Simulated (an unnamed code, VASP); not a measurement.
# SnSe2: VASP beside the unnamed code

Wanted: the spread between two codes on one cell, functional and k mesh. The cell is taken from a series of runs on this material, whose earlier steps may have relaxed, scaled, displaced or heated it; both programs get it as it stands.

Calculated with the unnamed code; plane waves, with VASP 6.6.1 beside it; LDA.

### Step 1. Set-up

The structure is trigonal, space group P-3m1 (No. 164). The conventional cell has a = 3.807 Å, b = 3.807 Å, c = 5.897 Å, α = 90.00°, β = 90.00°, γ = 120.00°. Nearest to Sn lie 6 Se at 2.70 Å. Se has 3 Sn at 2.70 Å nearest. Farther neighbours and most contacts between anions are not listed.

Coordinates:

```xyz
3
Lattice="3.8068 0.0000 0.0000 -1.9034 3.2968 0.0000 0.0000 0.0000 5.8971" Properties=species:S:1:pos:R:3 pbc="T T T"
Sn    0.0000    0.0000    0.0000
Se    0.0000    2.1978    1.5730
Se    1.9034    1.0989    4.3240
```

### Step 2. VASP: relaxation of cell and atoms, LDA

The relaxed volume is the usual yardstick between codes: in a stiff, nearly cubic crystal its relative difference is about their pressure difference at one cell divided by the bulk modulus.

Lines of VASP's logs that name or quote its potential files are left out.

INCAR

```
SYSTEM = SnSe2
PREC = Accurate
ENCUT = 500
EDIFF = 1E-07
NELM = 120
ISMEAR = 0
SIGMA = 0.02
LREAL = .FALSE.
ALGO = Normal
GGA = PW92
NBANDS = 19
LORBIT = 11
LWAVE = .FALSE.
LCHARG = .FALSE.
ISIF = 3
IBRION = 2
NSW = 80
EDIFFG = -0.005
LASPH = .TRUE.
GGA_COMPAT = .FALSE.
NELMIN = 4
EFERMI = MIDGAP
KPAR = 2
```

POSCAR

```
SnSe2
1.0
    3.8067700000      0.0000000000      0.0000000000
   -1.9033850000      3.2967600000      0.0000000000
    0.0000000000      0.0000000000      5.8970510000
Sn Se
1 2
Direct
    0.0000000000      0.0000000000      0.0000000000
    0.3333333333      0.6666666667      0.2667442591
    0.6666666667      0.3333333333      0.7332557409
```

KPOINTS

```
Automatic mesh
0
Gamma
6 6 4
0 0 0
```

Potentials, in the order of the species: Sn_d and Se (LDA family, release 64).

Started as:

```sh
> mpirun -np 2 vasp_std
```

Numbers of over 12 decimals in the logs are rounded to 6 here.

What it wrote:

```text
[banner, memory and clock lines left out]
running    2 mpi-ranks, on    1 nodes
 distrk:  each k-point on    1 cores,    2 groups
 distr:  one band on    1 cores,    1 groups

 POSCAR found type information on POSCAR SnSe
 POSCAR found :  2 types and       3 ions
|                                                                             |
|               ----> ADVICE to this user running VASP <----                  |
|                                                                             |
|     You enforced a specific xc type in the INCAR file but a different       |
|     [... a line on the potential file left out ...]
|     I HOPE YOU KNOW WHAT YOU ARE DOING!                                     |
|                                                                             |

 LDA part: xc-table for (Slater(with rela. corr.)+PW92), standard interpolation
 POSCAR, INCAR and KPOINTS ok, starting setup
 FFT: planning ... GRIDC
 FFT: planning ... GRID_SOFT
 FFT: planning ... GRID
 WAVECAR not read
 entering main loop
       N       E                     dE             d eps       ncg     rms          rms(c)
DAV:   1     0.187016999043E+03    0.18702E+03   -0.12121E+04   947   0.153E+03
DAV:   2     0.679030051867E+01   -0.18023E+03   -0.17461E+03   977   0.367E+02
DAV:   3    -0.133550909763E+02   -0.20145E+02   -0.19615E+02  1112   0.112E+02
DAV:   4    -0.140499119741E+02   -0.69482E+00   -0.69309E+00  1086   0.214E+01
DAV:   5    -0.140658418676E+02   -0.15930E-01   -0.15928E-01  1250   0.341E+00    0.527E+00
DAV:   6    -0.138076468524E+02    0.25820E+00   -0.50210E-01  1345   0.754E+00    0.336E+00
DAV:   7    -0.137765037108E+02    0.31143E-01   -0.14200E-01  1056   0.233E+00    0.970E-01
DAV:   8    -0.137733248085E+02    0.31789E-02   -0.99169E-03  1162   0.974E-01    0.269E-01
DAV:   9    -0.137730882594E+02    0.23655E-03   -0.11221E-03  1009   0.242E-01    0.803E-02
DAV:  10    -0.137730859368E+02    0.23225E-05   -0.90495E-05  1059   0.645E-02    0.291E-02
DAV:  11    -0.137730879143E+02   -0.19775E-05   -0.10612E-05   993   0.196E-02    0.447E-03
DAV:  12    -0.137730876342E+02    0.28012E-06   -0.98228E-07  1166   0.671E-03    0.416E-03
DAV:  13    -0.137730877000E+02   -0.65836E-07   -0.27551E-07   987   0.428E-03
   1 F= -.13773088E+02 E0= -.13773088E+02  d E =-.137731E+02
[...]
2 F= -.13773120E+02 E0= -.13773120E+02  d E =-.318078E-04
[...]
3 F= -.13773121E+02 E0= -.13773121E+02  d E =-.328630E-04
 curvature:  -0.42 expect dE=-0.842E-05 dE for cont linesearch -0.424E-10
 trial: gam= 0.26425 g(F)=  0.335E-05 g(S)=  0.166E-04 ort =-0.873E-07 (trialstep = 0.971E+00)
 search vector abs. value=  0.252E-04
 bond charge predicted
       N       E                     dE             d eps       ncg     rms          rms(c)
DAV:   1    -0.137732143617E+02   -0.93768E-04   -0.23352E-03  1185   0.638E-01    0.488E-02
DAV:   2    -0.137731528809E+02    0.61481E-04   -0.13591E-04  1206   0.170E-01    0.229E-02
DAV:   3    -0.137731355162E+02    0.17365E-04   -0.53797E-05  1203   0.104E-01    0.482E-03
DAV:   4    -0.137731352486E+02    0.26759E-06   -0.28822E-06   942   0.158E-02    0.269E-03
DAV:   5    -0.137731350323E+02    0.21629E-06   -0.14239E-07   669   0.480E-03    0.817E-04
DAV:   6    -0.137731350243E+02    0.80054E-08   -0.59831E-08   506   0.230E-03
   4 F= -.13773135E+02 E0= -.13773135E+02  d E =-.144613E-04
 trial-energy change:   -0.000014  1 .order   -0.000014   -0.000019   -0.000009
 step:   1.5040(harm=  1.7412)  dis= 0.00087  next Energy=   -13.773137 (dE=-0.169E-04)
 reached required accuracy - stopping structural energy minimisation
```

Parts of OUTCAR (step 2):

```text
ion  position               nearest neighbor table
   1  0.000  0.000  0.000-   2 2.70   3 2.70   3 2.70   2 2.70   3 2.70   2 2.70
   2  0.333  0.667  0.267-   1 2.70   1 2.70   1 2.70
   3  0.667  0.333  0.733-   1 2.70   1 2.70   1 2.70

  LATTYP: Found a hexagonal cell.
 ALAT       =     3.8067700000
 C/A-ratio  =     1.5490956900

 Subroutine GETGRP returns: Found 12 space group operations
 (whereof 12 operations were pure point group operations)

The static configuration has the point symmetry D_3d.

 Found     24 irreducible k-points:

   k-points           NKPTS =     24   k-points in BZ     NKDIM =     24   number of bands    NBANDS=     19

   dimension x,y,z NGX =    28 NGY =   28 NGZ =   48
   dimension x,y,z NGXF=    56 NGYF=   56 NGZF=   96

   ENCUT  =  500.0 eV  36.75 Ry    6.06 a.u.   6.94  6.94 10.75*2*pi/ulx,y,z

   NELECT =      26.0000    total number of electrons

 k-points in reciprocal lattice and weights: Automatic mesh
   0.00000000  0.00000000  0.00000000       0.007
   0.16666667 -0.00000000  0.00000000       0.042
   0.33333333 -0.00000000  0.00000000       0.042
   0.50000000 -0.00000000  0.00000000       0.021
   0.16666667  0.16666667  0.00000000       0.042
   0.33333333  0.16666667  0.00000000       0.083
   0.33333333  0.33333333  0.00000000       0.014
   0.00000000  0.00000000  0.25000000       0.014
   0.16666667 -0.00000000  0.25000000       0.042
[...]
0.33333333  0.16666667  0.50000000       0.083
   0.33333333  0.33333333  0.50000000       0.014

 average (electrostatic) potential at core
       1-101.9206       2 -59.1027       3 -59.1027

 E-fermi :   4.9969

 k-point     1 :       0.0000    0.0000    0.0000
  band No.  band energies     occupation
    ...
      9       3.9914      2.00000
     10       3.9914      2.00000
     11       4.1656      2.00000
     12       4.1656      2.00000
     13       4.7213      2.00000
     14       5.3954      0.00000
     15       7.5349      0.00000
     16       9.2008      0.00000
     17       9.2008      0.00000
     18      12.8759      0.00000
    ...

 k-point     2 :       0.1667   -0.0000    0.0000
  band No.  band energies     occupation
    ...
      9       1.8355      2.00000
     10       2.9433      2.00000
     11       3.0957      2.00000
     12       4.5486      2.00000
     13       4.7437      2.00000
     14       6.7847      0.00000
     15       8.1944      0.00000
     16       9.2024      0.00000
     17       9.5376      0.00000
     18      11.6334      0.00000
    ...

 k-point     3 :       0.3333   -0.0000    0.0000
  band No.  band energies     occupation
    ...
      9       0.4532      2.00000
     10       1.5003      2.00000
     11       2.2536      2.00000
     12       3.8632      2.00000
     13       4.4832      2.00000
     14       6.1471      0.00000
     15       8.3336      0.00000
     16       9.6779      0.00000
     17      10.0297      0.00000
     18      11.0535      0.00000
    ...

  Total       -0.0029600     -0.0029600     -0.0132715     -0.0000000      0.0000000     -0.0000000
  in kB       -0.0640804     -0.0640804     -0.2873164     -0.0000000      0.0000000     -0.0000000
  external PRESSURE =      -0.1384924 kB  Pullay stress =       0.0000000 kB

  energy-cutoff  :      500.00
  volume of cell :       74.01
      direct lattice vectors                 reciprocal lattice vectors
     3.805926477 -0.000000000 -0.000000000     0.262748113  0.151697672 -0.000000000
    -1.902963238  3.296029487  0.000000000     0.000000000  0.303395344 -0.000000000
    -0.000000000  0.000000000  5.899559054     0.000000000  0.000000000  0.169504194

 POSITION                                       TOTAL-FORCE (eV/Angst)
 -----------------------------------------------------------------------------------
     -0.00000      0.00000      5.89956        -0.000000      0.000000     -0.000000
     -0.00000      2.19735      1.57518        -0.000000      0.000000      0.004916
      1.90296      1.09868      4.32438         0.000000     -0.000000     -0.004916
 -----------------------------------------------------------------------------------
    total drift:                                0.000000     -0.000000      0.000000

  FREE ENERGIE OF THE ION-ELECTRON SYSTEM (eV)
  ---------------------------------------------------
  free  energy   TOTEN  =       -13.7731350243 eV

  energy  without entropy=      -13.7731350243  energy(sigma->0) =      -13.77313502

 reached required accuracy - stopping structural energy minimisation

 total charge
# of ion       s       p       d       tot
------------------------------------------
    1        1.082   1.055  10.100  12.237
    2        1.492   2.301   0.030   3.823
    3        1.492   2.301   0.030   3.823
--------------------------------------------------
tot          4.066   5.657  10.160  19.884

[... 3 further parts left out ...]
```

CONTCAR:

```
SnSe2
   1.00000000000000
     3.8059264767679970   -0.0000000000000000   -0.0000000000000000
    -1.9029632383839985    3.2960294871374987    0.0000000000000000
    -0.0000000000000000    0.0000000000000000    5.8995590543272369
  Sn              Se
     1     2
Direct
     0.0000000000000000    0.0000000000000000    1.0000000000000000
     0.3333333332999970    0.6666666667000030    0.2670002201476663
     0.6666666667000030    0.3333333332999970    0.7329997798523337
```

[end of part 1 of 2]

[Lines on the potential files, build, host, timing and source positions are cut from VASP's logs without a mark.]

[Logs are printed without paths, hosts, clocks, repeated set-up lines and the standing remarks that a program may print on its own settings, such as how far it seeks lower states.]

[Hosts, paths, dates, database ids (printed as entryN), source tags and the programs' standing remarks are cut or masked in the printed files.]

[VASP runs that did not converge can be left out without a line of their own.]
